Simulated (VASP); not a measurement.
# TaTc (Pm-3m) in VASP: notebook

Runs on TaTc. Level: PBEsol. Tasks: single point.

Program: VASP 6.6.1. These are calculated values, not measurements. Logs are shortened: lines on timing, memory, paths and dates and some standing lists are left out, and cuts for length are marked.

## 1. Starting point

Symmetry: Pm-3m, No. 221, cubic system. The conventional cell has a = 3.172 Å, b = 3.172 Å, c = 3.172 Å, α = 90.00°, β = 90.00°, γ = 90.00°. Ta (site symmetry m-3m) is surrounded by 8 Tc at 2.75 Å. Around Tc (site symmetry m-3m) lie 8 Ta at 2.75 Å.

## 2. Single point, PBEsol

Input file INCAR:

```
ALGO = Normal
EDIFF = 1E-6
ENCUT = 520
GGA = PS
ISIF = 2
ISMEAR = 1
LASPH = T
LCHARG = F
LREAL = F
LWAVE = F
NBANDS = 19
NELM = 60
PREC = Accurate
SIGMA = 0.1
```

Input file KPOINTS:

```
k-points
0
Gamma
  9 9 9
```

Input file POSCAR:

```
TaTc
1.0
    3.1720000000      0.0000000000      0.0000000000
    0.0000000000      3.1720000000      0.0000000000
    0.0000000000      0.0000000000      3.1720000000
Ta Tc
1 1
Direct
    0.0000000000      0.0000000000      0.0000000000
    0.5000000000      0.5000000000      0.5000000000
```

Potentials or basis: VASP PAW PBE potentials, release 64 (Ta_pv, Tc_pv).

On the command line:

```console
> cat potpaw_PBE.64/Ta_pv/POTCAR potpaw_PBE.64/Tc_pv/POTCAR > POTCAR
> mpirun -np 1 vasp_std > vasp.out
```

OUTCAR:

```text
EDIFF = 1E-6
   ENCUT = 520
   GGA = PS
   ISIF = 2
   ISMEAR = 1
   LASPH = T
   LREAL = F
   NELM = 60
   PREC = Accurate

 ion  position               nearest neighbor table
   1  0.000  0.000  0.000-   2 2.75   2 2.75   2 2.75   2 2.75   2 2.75   2 2.75   2 2.75   2 2.75

   2  0.500  0.500  0.500-   1 2.75   1 2.75   1 2.75   1 2.75   1 2.75   1 2.75   1 2.75   1 2.75

  LATTYP: Found a simple cubic cell.
 ALAT       =     3.1720000000

  Lattice vectors:

 A1 = (   3.1720000000,   0.0000000000,   0.0000000000)
 A2 = (   0.0000000000,   3.1720000000,   0.0000000000)
 A3 = (   0.0000000000,   0.0000000000,   3.1720000000)

Analysis of symmetry for initial positions (statically):
=====================================================================
 Subroutine PRICEL returns:
 Original cell was already a primitive cell.

 Routine SETGRP: Setting up the symmetry group for a
 simple cubic supercell.

 Subroutine GETGRP returns: Found 48 space group operations
 (whereof 48 operations were pure point group operations)
 out of a pool of 48 trial point group operations.

The static configuration has the point symmetry O_h .

Analysis of symmetry for dynamics (positions and initial velocities):
=====================================================================
 Subroutine PRICEL returns:
 Original cell was already a primitive cell.

 Routine SETGRP: Setting up the symmetry group for a
 simple cubic supercell.

 Subroutine GETGRP returns: Found 48 space group operations
 (whereof 48 operations were pure point group operations)
 out of a pool of 48 trial point group operations.

The dynamic configuration has the point symmetry O_h .

 Subroutine INISYM returns: Found 48 space group operations
 (whereof 48 operations are pure point group operations),
 and found     1 'primitive' translations

----------------------------------------------------------------------------------------

                                     Primitive cell

  volume of cell :      31.9153

  direct lattice vectors                    reciprocal lattice vectors
     3.172000000  0.000000000  0.000000000     0.315258512  0.000000000  0.000000000
     0.000000000  3.172000000  0.000000000     0.000000000  0.315258512  0.000000000
     0.000000000  0.000000000  3.172000000     0.000000000  0.000000000  0.315258512

  length of vectors
     3.172000000  3.172000000  3.172000000     0.315258512  0.315258512  0.315258512

  position of ions in fractional coordinates (direct lattice)
     0.000000000  0.000000000  0.000000000
     0.500000000  0.500000000  0.500000000

  ion indices of the primitive-cell ions
   primitive index   ion index
                 1           1
                 2           2

----------------------------------------------------------------------------------------

 KPOINTS: k-points

Automatic generation of k-mesh.
 Grid dimensions read from file:
 generate k-points for:    9    9    9

 Generating k-lattice:

  Cartesian coordinates                     Fractional coordinates (reciprocal lattice)
     0.035028724  0.000000000  0.000000000     0.111111111  0.000000000  0.000000000
     0.000000000  0.035028724  0.000000000     0.000000000  0.111111111  0.000000000
     0.000000000  0.000000000  0.035028724     0.000000000  0.000000000  0.111111111

  Length of vectors
     0.035028724  0.035028724  0.035028724

  Shift w.r.t. Gamma in fractional coordinates (k-lattice)
     0.000000000  0.000000000  0.000000000

 Subroutine IBZKPT returns following result:
 ===========================================

 Found     35 irreducible k-points:

 Following reciprocal coordinates:
            Coordinates               Weight
  0.000000  0.000000  0.000000      1.000000
  0.111111  0.000000  0.000000      6.000000
  0.222222  0.000000  0.000000      6.000000
  0.333333  0.000000  0.000000      6.000000
  0.444444  0.000000  0.000000      6.000000
  0.111111  0.111111  0.000000     12.000000
[... 16 lines left out ...]
  0.333333  0.333333  0.111111     24.000000
  0.444444  0.333333  0.111111     48.000000
 [... further k-points ...]
   k-points           NKPTS =     35   k-points in BZ     NKDIM =     35   number of bands    NBANDS=     19
   number of dos      NEDOS =    301   number of ions     NIONS =      2
   total plane-waves  NPLWV =  13824
   dimension x,y,z NGX =    24 NGY =   24 NGZ =   24
   dimension x,y,z NGXF=    48 NGYF=   48 NGZF=   48
   ions per type =               1   1
   NGX,Y,Z   is equivalent  to a cutoff of  12.58, 12.58, 12.58 a.u.
   NGXF,Y,Z  is equivalent  to a cutoff of  25.16, 25.16, 25.16 a.u.
 SYSTEM =  unknown system
   PREC   = accura    normal or accurate (medium, high low for compatibility)
   ISTART =      0    job   : 0-new  1-cont  2-samecut
   ICHARG =      2    charge: 1-file 2-atom 10-const
   ISPIN  =      1    spin polarized calculation?
   LNONCOLLINEAR =      F non collinear calculations
   LSORBIT =      F    spin-orbit coupling
   LASPH  =      T    aspherical Exc in radial PAW
   ENCUT  =  520.0 eV  38.22 Ry    6.18 a.u.   5.90  5.90  5.90*2*pi/ulx,y,z
   NELM   =     60;   NELMIN=  2; NELMDL= -5     # of ELM steps
   EDIFF  = 0.1E-05   stopping-criterion for ELM
   LREAL  =      F    real-space projection
   EDIFFG = 0.1E-04   stopping-criterion for IOM
   NSW    =      0    number of steps for IOM
   IBRION =     -1    ionic relax: 0-MD 1-quasi-New 2-CG
   NFREE  =      0    steps in history (QN), initial steepest desc. (CG)
   ISIF   =      2    stress and relaxation
   ISYM   =      2    0-nonsym 1-usesym 2-fastsym
   POTIM  = 0.5000    time-step for ionic-motion
   TEBEG  =    0.0;   TEEND  =   0.0 temperature during run
   PSTRESS=    0.0 pullay stress
   NELECT =      24.0000    total number of electrons
   NUPDOWN=      -1.0000    fix difference up-down
   EMIN   =  10.00;   EMAX   =-10.00  energy-range for DOS
   EFERMI =   0.00;   METHOD = LEGACY
   ISMEAR =     1;   SIGMA  =   0.10  broadening in eV -4-tet -1-fermi 0-gaus
   EFERMI_NEDOS =   21; number of points for ismear=-14 and -15
   IALGO  =     38    algorithm
   IMIX   =      4    mixing-type and parameters
     AMIX     =   0.40;   BMIX     =  1.00
     AMIX_MAG =   1.60;   BMIX_MAG =  1.00
  volume/ion in A,a.u.               =      15.96       107.69
  Fermi-wavevector in a.u.,A,eV,Ry     =   1.488717  2.813267 30.154286  2.216277
  Thomas-Fermi vector in A             =   2.601716
   LORBIT       =      0    0 simple, 1 ext, 2 COOP (PROOUT), +10 PAW based schemes
   GGA     = PS    functional components
   LHFCALC =     F    Hartree Fock is set to
   AEXX    =    0.0000 exact exchange contribution
   IVDW    =     0    specifies the selected vdW correction
   LEPSILON=     F    determine dielectric tensor
   LRPA    =     F    only Hartree local field effects (RPA)
 non-spin polarized calculation
 Methfessel and Paxton  Order N= 1 SIGMA  =   0.10
  energy-cutoff  :      520.00
  volume of cell :       31.92
 maximum number of plane-waves:       877
 NGX is ok and might be reduce to    24
   NGX = 11   NGY = 11   NGZ = 11

 number of electron      23.9999997 magnetization

 Free energy of the ion-electron system (eV)
  ---------------------------------------------------
  ext. energy  EPLUGINS =         0.00000000
  ---------------------------------------------------
  free energy    TOTEN  =       -24.76340074 eV

  energy without entropy =      -24.76240900  energy(sigma->0) =      -24.76307016

 E-fermi :   9.2010     XC(G=0): -13.3460

 val. band max:        9.1929179797   @ k =   0.4444   0.4444   0.1111
 cond. band min:       9.2745906683   @ k =   0.3333   0.1111   0.0000
 fundamental gap:      0.0816726886
 Fermi energy:         9.2010071990

 k-point     1 :       0.0000    0.0000    0.0000
  band No.  band energies     occupation
      1     -29.5283      2.00000
      2     -29.5283      2.00000
      3     -29.5283      2.00000
      4     -25.1374      2.00000
      5     -25.1374      2.00000
      6     -25.1374      2.00000
[... 11 lines left out ...]
     18      17.9462      0.00000
     19      17.9462      0.00000

 k-point     2 :       0.1111    0.0000    0.0000
  band No.  band energies     occupation
      1     -29.5440      2.00000
      2     -29.5229      2.00000
      3     -29.5229      2.00000
      4     -25.1818      2.00000
      5     -25.1408      2.00000
      6     -25.1408      2.00000
[... 11 lines left out ...]
     18      17.1304      0.00000
     19      19.1781      0.00000

 k-point     3 :       0.2222    0.0000    0.0000
  band No.  band energies     occupation
      1     -29.5832      2.00000
      2     -29.5090      2.00000
      3     -29.5090      2.00000
      4     -25.2929      2.00000
      5     -25.1496      2.00000
      6     -25.1496      2.00000
[... 11 lines left out ...]
     18      15.5238      0.00000
     19      21.5363      0.00000

 k-point     4 :       0.3333    0.0000    0.0000
  band No.  band energies     occupation
      1     -29.6274      2.00000
      2     -29.4931      2.00000
      3     -29.4931      2.00000
      4     -25.4170      2.00000
      5     -25.1597      2.00000
      6     -25.1597      2.00000
[... 11 lines left out ...]
     18      14.3212      0.00000
     19      22.7641      0.00000

 k-point     5 :       0.4444    0.0000    0.0000
  band No.  band energies     occupation
      1     -29.6558      2.00000
      2     -29.4826      2.00000
      3     -29.4826      2.00000
      4     -25.4968      2.00000
      5     -25.1663      2.00000
      6     -25.1663      2.00000
[... 11 lines left out ...]
     18      14.1020      0.00000
     19      22.7616      0.00000

 k-point     6 :       0.1111    0.1111    0.0000
  band No.  band energies     occupation
      1     -29.5498      2.00000
      2     -29.5299      2.00000
      3     -29.5178      2.00000
      4     -25.2002      2.00000
      5     -25.1653      2.00000
      6     -25.1434      2.00000
[... 11 lines left out ...]
     18      17.7963      0.00000
     19      18.7363      0.00000

 k-point     7 :       0.2222    0.1111    0.0000
  band No.  band energies     occupation
      1     -29.5866      2.00000
      2     -29.5254      2.00000
      3     -29.5049      2.00000
      4     -25.2941      2.00000
      5     -25.1788      2.00000
      6     -25.1500      2.00000
[... 11 lines left out ...]
     18      16.3486      0.00000
     19      20.5387      0.00000

 k-point     8 :       0.3333    0.1111    0.0000
  band No.  band energies     occupation
      1     -29.6322      2.00000
      2     -29.5163      2.00000
      3     -29.4901      2.00000
      4     -25.4070      2.00000
      5     -25.1859      2.00000
      6     -25.1577      2.00000
[... 256 lines left out ...]
 k-point    20 :       0.2222    0.2222    0.1111
  band No.  band energies     occupation
      1     -29.5974      2.00000
      2     -29.5609      2.00000
      3     -29.5159      2.00000
      4     -25.3056      2.00000
      5     -25.2396      2.00000
      6     -25.1831      2.00000
[... 11 lines left out ...]
     18      18.2466      0.00000
     19      19.3823      0.00000

 k-point    21 :       0.3333    0.2222    0.1111
  band No.  band energies     occupation
      1     -29.6422      2.00000
      2     -29.5722      2.00000
      3     -29.5060      2.00000
      4     -25.3759      2.00000
      5     -25.2541      2.00000
      6     -25.1823      2.00000
[... 11 lines left out ...]
     18      16.7540      0.00000
     19      20.3612      0.00000

 k-point    22 :       0.4444    0.2222    0.1111
  band No.  band energies     occupation
      1     -29.6767      2.00000
      2     -29.5757      2.00000
      3     -29.4981      2.00000
      4     -25.4314      2.00000
      5     -25.2556      2.00000
      6     -25.1790      2.00000
[... 11 lines left out ...]
     18      15.1660      0.00000
     19      21.2071      0.00000

 k-point    23 :       0.3333    0.3333    0.1111
  band No.  band energies     occupation
      1     -29.6590      2.00000
      2     -29.6306      2.00000
      3     -29.4967      2.00000
      4     -25.3660      2.00000
      5     -25.3162      2.00000
      6     -25.1790      2.00000
[... 11 lines left out ...]
     18      16.8374      0.00000
     19      19.6499      0.00000

 k-point    24 :       0.4444    0.3333    0.1111
  band No.  band energies     occupation
      1     -29.6895      2.00000
      2     -29.6491      2.00000
      3     -29.4902      2.00000
      4     -25.3938      2.00000
      5     -25.3232      2.00000
      6     -25.1754      2.00000
[... 11 lines left out ...]
     18      15.7029      0.00000
     19      19.9068      0.00000

 [... further k-points ...]

------------------------ aborting loop because EDIFF is reached ----------------------------------------

  FORCE on cell =-STRESS in cart. coord.  units (eV):
  Direction    XX          YY          ZZ          XY          YZ          ZX
  --------------------------------------------------------------------------------------
  -------------------------------------------------------------------------------------
  Total       -1.0287278     -1.0287278     -1.0287278      0.0000000      0.0000000      0.0000000
  in kB      -51.6430055    -51.6430055    -51.6430055      0.0000000      0.0000000      0.0000000
  external PRESSURE =     -51.6430055 kB  Pullay stress =       0.0000000 kB

 VOLUME and BASIS-vectors are now :
 -----------------------------------------------------------------------------
  energy-cutoff  :      520.00
  volume of cell :       31.92
      direct lattice vectors                 reciprocal lattice vectors
     3.172000000  0.000000000  0.000000000     0.315258512  0.000000000  0.000000000
     0.000000000  3.172000000  0.000000000     0.000000000  0.315258512  0.000000000
     0.000000000  0.000000000  3.172000000     0.000000000  0.000000000  0.315258512

 POSITION                                       TOTAL-FORCE (eV/Angst)
 -----------------------------------------------------------------------------------
      0.00000      0.00000      0.00000         0.000000      0.000000      0.000000
      1.58600      1.58600      1.58600         0.000000      0.000000      0.000000
 -----------------------------------------------------------------------------------
    total drift:                                0.000000      0.000000     -0.000000

  FREE ENERGIE OF THE ION-ELECTRON SYSTEM (eV)
  ---------------------------------------------------
  free  energy   TOTEN  =       -24.7634007370 eV

  energy  without entropy=      -24.7624090005  energy(sigma->0) =      -24.76307016
```

Run time: 10 s. Hardware: 1 thread of Intel Xeon Platinum 8488C (Sapphire Rapids), shared host; peak memory 0.15 GiB.

What came out:

* Free energy: -24.7634 eV
* Pressure: -5.2 GPa
* Band gap on the k mesh: none (metal or under the smearing width)

Levels at points of the mesh, in eV from the Fermi level:
| k point | band 8 | band 9 | band 10 | band 11 | band 12 | band 13 | band 14 | band 15 | band 16 | band 17 |
| --- | --- | --- | --- | --- | --- | --- | --- | --- | --- | --- |
| (0.00, 0.00, 0.00) | -5.35 | -5.35 | -1.30 | -1.30 | -1.30 | 2.03 | 2.03 | 5.03 | 5.03 | 5.03 |

Caveat: the PAW data sets were made with another functional, which shifts forces and pressure a little. Spin-orbit coupling is left out, which matters for the levels of Ta.

## 3. Single point, PBEsol

Input file INCAR:

```
SYSTEM = TaTc
  ALGO = Normal
  EDIFF = 1E-6
  ENCUT = 520
  GGA = PS
  ISIF = 2
  ISMEAR = 1
  LASPH = .TRUE.
  LCHARG = .FALSE.
  LREAL = .FALSE.
  LWAVE = .FALSE.
  NBANDS = 19
  NELM = 100
  PREC = Accurate
  SIGMA = 0.1
```

Input file KPOINTS:

```
k-points
0
G
  9 9 9
  0 0 0
```

POSCAR is that of step 2.

Potentials or basis: VASP PAW PBE potentials, release 64 (Ta_pv, Tc_pv).

On the command line:

```console
> cat potpaw_PBE.64/Ta_pv/POTCAR potpaw_PBE.64/Tc_pv/POTCAR > POTCAR
> mpirun -np 1 vasp_std > vasp.out
```

Run time: 9.6 s. Hardware: 1 thread of Intel Xeon Platinum 8488C (Sapphire Rapids), shared host; peak memory 0.15 GiB.

Results (log left out):

- Free energy: -24.7634 eV
- Pressure: -5.2 GPa
- Band gap on the k mesh: none (metal or under the smearing width)

Levels at points of the mesh, in eV from the Fermi level:
```tsv
k point	band 8	band 9	band 10	band 11	band 12	band 13	band 14	band 15	band 16	band 17
(0.00, 0.00, 0.00)	-5.35	-5.35	-1.30	-1.30	-1.30	2.03	2.03	5.03	5.03	5.03
```

Caveat: the PAW data sets were made with another functional, which shifts forces and pressure a little. The run has no spin-orbit coupling, so splittings on Ta are missing.
